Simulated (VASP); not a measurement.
# K2Pt (I4/mmm) in VASP: further runs

The runs below take K2Pt through single point, with r2SCAN.

All numbers are computed with VASP 6.6.1; they aren't measurements. Logs are shortened: lines on timing, memory, paths and dates and some standing lists are left out, and cuts for length are marked.

**1. The cell of the first run**

The structure is tetragonal, space group I4/mmm (No. 139). Conventional cell: a = 5.499 Å, b = 5.499 Å, c = 7.154 Å, α = 90.00°, β = 90.00°, γ = 90.00°. K (site symmetry -4m2) has 4 Pt at 3.28 Å and 6 K at 3.58 to 3.89 Å within 4.3 Å. Within 4.3 Å of Pt (site symmetry 4/mmm) lie 8 K at 3.28 Å.

**2. Single point, r2SCAN**

Input file POSCAR:

```
K2Pt
1.0
    0.0000000000      3.8880388485      3.5769957407
    3.8880388485      0.0000000000      3.5769957407
    3.8880388485      3.8880388485      0.0000000000
K Pt
2 1
Direct
    0.7500000000      0.7500000000      0.7500000000
    0.2500000000      0.2500000000      0.2500000000
    0.0000000000      0.0000000000      0.0000000000
```

Input file INCAR.step1:

```
SYSTEM = K2Pt
  PREC = Accurate
  ENCUT = 520
  ISMEAR = 0
  SIGMA = 0.05
  LREAL = .FALSE.
  LASPH = .TRUE.
  NELM = 60
  NBANDS = 21
  GGA = PE
  ALGO = Normal
  EDIFF = 1E-4
  LWAVE = .TRUE.
  LCHARG = .FALSE.
```

Input file INCAR.step2:

```
SYSTEM = K2Pt
  PREC = Accurate
  ENCUT = 520
  EDIFF = 1E-6
  ISMEAR = 0
  SIGMA = 0.05
  LREAL = .FALSE.
  LASPH = .TRUE.
  NELM = 60
  ALGO = Normal
  ISIF = 2
  LWAVE = .FALSE.
  LCHARG = .FALSE.
  METAGGA = R2SCAN
  LMIXTAU = .TRUE.
  NBANDS = 21
  ISTART = 1
```

Input file KPOINTS:

```
Automatic mesh
0
G
  8 8 8
  0 0 0
```

Potentials or basis: VASP PAW PBE potentials, release 64 (K_sv, Pt).

Command:

```bash
$ cat potpaw_PBE.64/K_sv/POTCAR potpaw_PBE.64/Pt/POTCAR > POTCAR
$ cp INCAR.step1 INCAR
$ mpirun -np 1 vasp_std > vasp.out
$ cp INCAR.step2 INCAR
$ mpirun -np 1 vasp_std > vasp.out
```

OUTCAR:

```text
SYSTEM = K2Pt
   PREC = Accurate
   ENCUT = 520
   EDIFF = 1E-6
   ISMEAR = 0
   LREAL = .FALSE.
   LASPH = .TRUE.
   NELM = 60
   ISIF = 2
   METAGGA = R2SCAN
   ISTART = 1

 ion  position               nearest neighbor table
   1  0.750  0.750  0.750-   3 3.28   3 3.28   3 3.28   3 3.28   2 3.58   2 3.58
   2  0.250  0.250  0.250-   3 3.28   3 3.28   3 3.28   3 3.28   1 3.58   1 3.58
   3  0.000  0.000  0.000-   1 3.28   1 3.28   1 3.28   1 3.28   2 3.28   2 3.28   2 3.28   2 3.28

  LATTYP: Found a body centered tetragonal cell.
 ALAT       =     5.4985172706
 C/A-ratio  =     1.3010764774

  Lattice vectors:

 A1 = (   0.0000000000,  -3.8880388485,  -3.5769957407)
 A2 = (   0.0000000000,   3.8880388485,  -3.5769957407)
 A3 = (   3.8880388485,   0.0000000000,   3.5769957407)

Analysis of symmetry for initial positions (statically):
=====================================================================
 Subroutine PRICEL returns:
 Original cell was already a primitive cell.

 Routine SETGRP: Setting up the symmetry group for a
 body centered tetragonal supercell.

 Subroutine GETGRP returns: Found 16 space group operations
 (whereof 16 operations were pure point group operations)
 out of a pool of 16 trial point group operations.

The static configuration has the point symmetry D_4h.

Analysis of symmetry for dynamics (positions and initial velocities):
=====================================================================
 Subroutine PRICEL returns:
 Original cell was already a primitive cell.

 Routine SETGRP: Setting up the symmetry group for a
 body centered tetragonal supercell.

 Subroutine GETGRP returns: Found 16 space group operations
 (whereof 16 operations were pure point group operations)
 out of a pool of 16 trial point group operations.

The dynamic configuration has the point symmetry D_4h.

 Subroutine INISYM returns: Found 16 space group operations
 (whereof 16 operations are pure point group operations),
 and found     1 'primitive' translations

----------------------------------------------------------------------------------------

                                     Primitive cell

  volume of cell :     108.1458

  direct lattice vectors                    reciprocal lattice vectors
     0.000000000  3.888038848  3.576995741    -0.128599538  0.128599538  0.139782107
     3.888038848  0.000000000  3.576995741     0.128599538 -0.128599538  0.139782107
     3.888038848  3.888038848  0.000000000     0.128599538  0.128599538 -0.139782107

  length of vectors
     5.283156691  5.283156691  5.498517271     0.229378987  0.229378987  0.229378987

  position of ions in fractional coordinates (direct lattice)
     0.750000000  0.750000000  0.750000000
     0.250000000  0.250000000  0.250000000
     0.000000000  0.000000000  0.000000000

  ion indices of the primitive-cell ions
   primitive index   ion index
                 1           1
                 2           2
                 3           3

----------------------------------------------------------------------------------------

 KPOINTS: Automatic mesh

Automatic generation of k-mesh.
 Grid dimensions read from file:
 generate k-points for:    8    8    8

 Generating k-lattice:

  Cartesian coordinates                     Fractional coordinates (reciprocal lattice)
    -0.016074942  0.016074942  0.017472763     0.125000000  0.000000000  0.000000000
     0.016074942 -0.016074942  0.017472763     0.000000000  0.125000000  0.000000000
     0.016074942  0.016074942 -0.017472763    -0.000000000 -0.000000000  0.125000000

  Length of vectors
     0.028672373  0.028672373  0.028672373

  Shift w.r.t. Gamma in fractional coordinates (k-lattice)
     0.000000000  0.000000000  0.000000000

 Subroutine IBZKPT returns following result:
 ===========================================

 Found     59 irreducible k-points:

 Following reciprocal coordinates:
            Coordinates               Weight
  0.000000  0.000000  0.000000      1.000000
  0.125000  0.000000  0.000000      8.000000
  0.250000  0.000000  0.000000      8.000000
  0.375000  0.000000  0.000000      8.000000
  0.500000  0.000000  0.000000      4.000000
  0.125000  0.125000  0.000000      2.000000
[... 16 lines left out ...]
  0.250000  0.000000  0.125000     16.000000
  0.375000 -0.000000  0.125000     16.000000
 [... further k-points ...]
   k-points           NKPTS =     59   k-points in BZ     NKDIM =     59   number of bands    NBANDS=     21
   number of dos      NEDOS =    301   number of ions     NIONS =      3
   total plane-waves  NPLWV =  67200
   dimension x,y,z NGX =    40 NGY =   40 NGZ =   42
   dimension x,y,z NGXF=    80 NGYF=   80 NGZF=   84
   ions per type =               2   1
   NGX,Y,Z   is equivalent  to a cutoff of  12.59, 12.59, 12.70 a.u.
   NGXF,Y,Z  is equivalent  to a cutoff of  25.17, 25.17, 25.40 a.u.
 SYSTEM =  K2Pt
   PREC   = accura    normal or accurate (medium, high low for compatibility)
   ISTART =      1    job   : 0-new  1-cont  2-samecut
   ICHARG =      0    charge: 1-file 2-atom 10-const
   ISPIN  =      1    spin polarized calculation?
   LNONCOLLINEAR =      F non collinear calculations
   LSORBIT =      F    spin-orbit coupling
   LASPH  =      T    aspherical Exc in radial PAW
   ENCUT  =  520.0 eV  38.22 Ry    6.18 a.u.   9.82  9.82 10.22*2*pi/ulx,y,z
   NELM   =     60;   NELMIN=  2; NELMDL=  0     # of ELM steps
   EDIFF  = 0.1E-05   stopping-criterion for ELM
   LREAL  =      F    real-space projection
   EDIFFG = 0.1E-04   stopping-criterion for IOM
   NSW    =      0    number of steps for IOM
   IBRION =     -1    ionic relax: 0-MD 1-quasi-New 2-CG
   NFREE  =      0    steps in history (QN), initial steepest desc. (CG)
   ISIF   =      2    stress and relaxation
   ISYM   =      2    0-nonsym 1-usesym 2-fastsym
   POTIM  = 0.5000    time-step for ionic-motion
   TEBEG  =    0.0;   TEEND  =   0.0 temperature during run
   PSTRESS=    0.0 pullay stress
   NELECT =      28.0000    total number of electrons
   NUPDOWN=      -1.0000    fix difference up-down
   EMIN   =  10.00;   EMAX   =-10.00  energy-range for DOS
   EFERMI =   0.00;   METHOD = LEGACY
   ISMEAR =     0;   SIGMA  =   0.05  broadening in eV -4-tet -1-fermi 0-gaus
   EFERMI_NEDOS =   21; number of points for ismear=-14 and -15
   IALGO  =     38    algorithm
   IMIX   =      4    mixing-type and parameters
     AMIX     =   0.40;   BMIX     =  1.00
     AMIX_MAG =   1.60;   BMIX_MAG =  1.00
  volume/ion in A,a.u.               =      36.05       243.27
  Fermi-wavevector in a.u.,A,eV,Ry     =   1.043416  1.971771 14.812903  1.088718
  Thomas-Fermi vector in A             =   2.178125
   LORBIT       =      0    0 simple, 1 ext, 2 COOP (PROOUT), +10 PAW based schemes
   METAGGA = R2SCAN    functional components
   LHFCALC =     F    Hartree Fock is set to
   AEXX    =    0.0000 exact exchange contribution
   IVDW    =     0    specifies the selected vdW correction
   LEPSILON=     F    determine dielectric tensor
   LRPA    =     F    only Hartree local field effects (RPA)
 non-spin polarized calculation
 Gauss-broadening in eV      SIGMA  =   0.05
  energy-cutoff  :      520.00
  volume of cell :      108.15
 maximum number of plane-waves:      2930
   NGX = 19   NGY = 19   NGZ = 21

 number of electron      28.0000004 magnetization

 Free energy of the ion-electron system (eV)
  ---------------------------------------------------
  ext. energy  EPLUGINS =         0.00000000
  ---------------------------------------------------
  free energy    TOTEN  =       -63.58672071 eV

  energy without entropy =      -63.58672071  energy(sigma->0) =      -63.58672071

 E-fermi :   0.4789     XC(G=0):  -8.0001

 val. band max:        0.2760690747   @ k =   0.5000   0.0000   0.5000
 cond. band min:       1.7891533234   @ k =   0.5000   0.0000   0.0000
 fundamental gap:      1.5130842488
 Fermi energy:         0.4789096374

 k-point     1 :       0.0000    0.0000    0.0000
  band No.  band energies     occupation
      1     -30.9614      2.00000
      2     -30.8917      2.00000
      3     -13.9160      2.00000
      4     -13.7272      2.00000
      5     -13.7271      2.00000
      6     -13.5864      2.00000
[... 13 lines left out ...]
     20       6.5884      0.00000
     21       9.7512      0.00000

 k-point     2 :       0.1250    0.0000    0.0000
  band No.  band energies     occupation
      1     -30.9586      2.00000
      2     -30.8943      2.00000
      3     -13.9028      2.00000
      4     -13.7226      2.00000
      5     -13.7225      2.00000
      6     -13.5953      2.00000
[... 13 lines left out ...]
     20       6.8170      0.00000
     21       8.8640      0.00000

 k-point     3 :       0.2500    0.0000    0.0000
  band No.  band energies     occupation
      1     -30.9508      2.00000
      2     -30.9017      2.00000
      3     -13.8651      2.00000
      4     -13.7104      2.00000
      5     -13.7088      2.00000
      6     -13.6204      2.00000
[... 13 lines left out ...]
     20       7.5759      0.00000
     21       7.9511      0.00000

 k-point     4 :       0.3750    0.0000    0.0000
  band No.  band energies     occupation
      1     -30.9393      2.00000
      2     -30.9127      2.00000
      3     -13.8085      2.00000
      4     -13.6935      2.00000
      5     -13.6877      2.00000
      6     -13.6695      2.00000
[... 13 lines left out ...]
     20       7.0156      0.00000
     21       7.7152      0.00000

 k-point     5 :       0.5000    0.0000    0.0000
  band No.  band energies     occupation
      1     -30.9261      2.00000
      2     -30.9257      2.00000
      3     -13.7448      2.00000
      4     -13.7356      2.00000
      5     -13.6763      2.00000
      6     -13.6635      2.00000
[... 13 lines left out ...]
     20       6.8152      0.00000
     21       7.6300      0.00000
[... 382 lines left out ...]
     20       6.6176      0.00000
     21       7.4065      0.00000

 k-point    22 :       0.1250    0.0000    0.1250
  band No.  band energies     occupation
      1     -30.9590      2.00000
      2     -30.8939      2.00000
      3     -13.9197      2.00000
      4     -13.7304      2.00000
      5     -13.6975      2.00000
      6     -13.6241      2.00000
[... 13 lines left out ...]
     20       6.8848      0.00000
     21       8.9085      0.00000

 k-point    23 :       0.2500    0.0000    0.1250
  band No.  band energies     occupation
      1     -30.9542      2.00000
      2     -30.8982      2.00000
      3     -13.9099      2.00000
      4     -13.7289      2.00000
      5     -13.6674      2.00000
      6     -13.6625      2.00000
[... 13 lines left out ...]
     20       7.7625      0.00000
     21       8.1723      0.00000

 k-point    24 :       0.3750   -0.0000    0.1250
  band No.  band energies     occupation
      1     -30.9452      2.00000
      2     -30.9068      2.00000
      3     -13.8752      2.00000
      4     -13.7193      2.00000
      5     -13.6998      2.00000
      6     -13.6364      2.00000
[... 13 lines left out ...]
     20       7.5228      0.00000
     21       7.8668      0.00000

 [... further k-points ...]
[... 5 lines left out ...]
  --------------------------------------------------------------------------------------
  -------------------------------------------------------------------------------------
  Total       -0.4241324     -0.4241324      0.6206744      0.0000000     -0.0000000      0.0000000
  in kB       -6.2835117     -6.2835117      9.1952764      0.0000000     -0.0000000      0.0000000
  external PRESSURE =      -1.1239156 kB  Pullay stress =       0.0000000 kB

 VOLUME and BASIS-vectors are now :
 -----------------------------------------------------------------------------
  energy-cutoff  :      520.00
  volume of cell :      108.15
      direct lattice vectors                 reciprocal lattice vectors
     0.000000000  3.888038848  3.576995741    -0.128599538  0.128599538  0.139782107
     3.888038848  0.000000000  3.576995741     0.128599538 -0.128599538  0.139782107
     3.888038848  3.888038848  0.000000000     0.128599538  0.128599538 -0.139782107

 POSITION                                       TOTAL-FORCE (eV/Angst)
 -----------------------------------------------------------------------------------
      5.83206      5.83206      5.36549         0.000000      0.000000     -0.000000
      1.94402      1.94402      1.78850        -0.000000     -0.000000      0.000000
      0.00000      0.00000      0.00000        -0.000000     -0.000000     -0.000000
 -----------------------------------------------------------------------------------
    total drift:                               -0.000000     -0.000000      0.000000

  FREE ENERGIE OF THE ION-ELECTRON SYSTEM (eV)
  ---------------------------------------------------
  free  energy   TOTEN  =       -63.5867207079 eV

  energy  without entropy=      -63.5867207079  energy(sigma->0) =      -63.58672071
```

It took 5.1 min on 1 thread of AMD EPYC 9R45 (Zen 5), shared host; peak memory 0.32 GiB.

What came out:

```
Free energy            : -63.5867 eV
Pressure               : -0.1 GPa
Band gap on the k mesh : 1.51 eV (least direct gap 1.56 eV)
```

Levels at points of the mesh, in eV from the valence-band top:
```
           k point  band 10  band 11  band 12  band 13  band 14  band 15  band 16  band 17  band 18  band 19
(0.00, 0.00, 0.00)    -0.28    -0.14    -0.09    -0.07    -0.07     3.64     3.64     3.92     5.66     6.26
(0.50, 0.00, 0.00)    -0.21    -0.17    -0.12    -0.10    -0.05     1.51     4.20     4.61     6.25     6.47
(0.50, 0.50, 0.00)    -0.33    -0.32    -0.04    -0.02    -0.02     2.07     3.99     4.12     4.12     5.98
(0.50, 0.00, 0.50)    -0.39    -0.32    -0.12    -0.06     0.00     1.75     3.92     4.49     4.58     6.11
```

Caveat: the PAW data sets were made with another functional, which shifts forces and pressure a little; spin-orbit coupling is left out, which moves the levels of the heavy elements. A k mesh can miss the band edges.

**3. Single point, r2SCAN**

Input file POSCAR:

```
K2Pt
1.0
    0.0000000000      3.6632141638      4.0295355802
    3.6632141638      0.0000000000      4.0295355802
    3.6632141638      3.6632141638      0.0000000000
K Pt
2 1
Direct
    0.7500000000      0.7500000000      0.7500000000
    0.2500000000      0.2500000000      0.2500000000
    0.0000000000      0.0000000000      0.0000000000
```

Input file INCAR.step1:

```
PREC     = Accurate       # precision mode
ENCUT    = 520            # plane-wave cutoff, eV
ISMEAR   = 0              # smearing method
SIGMA    = 0.05           # smearing width, eV
LREAL    = False          # projectors in reciprocal space
LASPH    = True           # aspherical terms in the spheres
NELM     = 80             # most SCF steps
NBANDS   = 21             # bands
GGA      = PE             # functional
ALGO     = Normal         # electronic algorithm
EDIFF    = 1E-4           # SCF threshold, eV
LWAVE    = True           # write WAVECAR
LCHARG   = False          # write CHGCAR
```

Input file INCAR.step2:

```
PREC     = Accurate       # precision mode
ENCUT    = 520            # plane-wave cutoff, eV
EDIFF    = 1E-7           # SCF threshold, eV
ISMEAR   = 0              # smearing method
SIGMA    = 0.05           # smearing width, eV
LREAL    = False          # projectors in reciprocal space
LASPH    = True           # aspherical terms in the spheres
NELM     = 80             # most SCF steps
ALGO     = Normal         # electronic algorithm
ISIF     = 2              # what is computed and relaxed
LWAVE    = False          # write WAVECAR
LCHARG   = False          # write CHGCAR
METAGGA  = R2SCAN         # meta-GGA
LMIXTAU  = True         
NBANDS   = 21             # bands
ISTART   = 1
```

Input file KPOINTS:

```
Automatic mesh
0
Gamma
  8 8 8
```

Potentials or basis: VASP PAW PBE potentials, release 64 (K_sv, Pt).

Command:

```bash
$ cat potpaw_PBE.64/K_sv/POTCAR potpaw_PBE.64/Pt/POTCAR > POTCAR
$ cp INCAR.step1 INCAR
$ mpirun -np 1 vasp_std > vasp.out
$ cp INCAR.step2 INCAR
$ mpirun -np 1 vasp_std > vasp.out
```

It took 7.9 min on 1 thread of AMD EPYC 9R45 (Zen 5), shared host; peak memory 0.33 GiB.

Results (log left out):

```yaml
Free_energy: -63.5742 eV
Pressure: -0.1 GPa
Band_gap_on_the_k_mesh: 1.49 eV (least direct gap 1.53 eV)
```

Stress tensor (GPa, compression positive):
```
 0.54  0.00  0.00
 0.00  0.54  0.00
 0.00  0.00 -1.48
```

Levels at points of the mesh, in eV from the valence-band top:
| k point | band 12 | band 13 | band 14 | band 15 | band 16 | band 17 |
| --- | --- | --- | --- | --- | --- | --- |
| (0.00, 0.00, 0.00) | -0.11 | -0.11 | -0.08 | 3.47 | 3.83 | 3.83 |
| (0.50, 0.00, 0.00) | -0.14 | -0.14 | -0.05 | 1.49 | 4.12 | 4.65 |
| (0.50, 0.50, 0.00) | -0.15 | -0.15 | 0.00 | 1.58 | 3.88 | 4.69 |
| (0.50, 0.00, 0.50) | -0.10 | -0.04 | -0.01 | 1.96 | 3.94 | 4.18 |

Caveat: the PAW data sets were made with another functional, which shifts forces and pressure a little; spin-orbit coupling is left out, which moves the levels of the heavy elements. A k mesh can miss the band edges.

(Continued in part 2 of 2.)
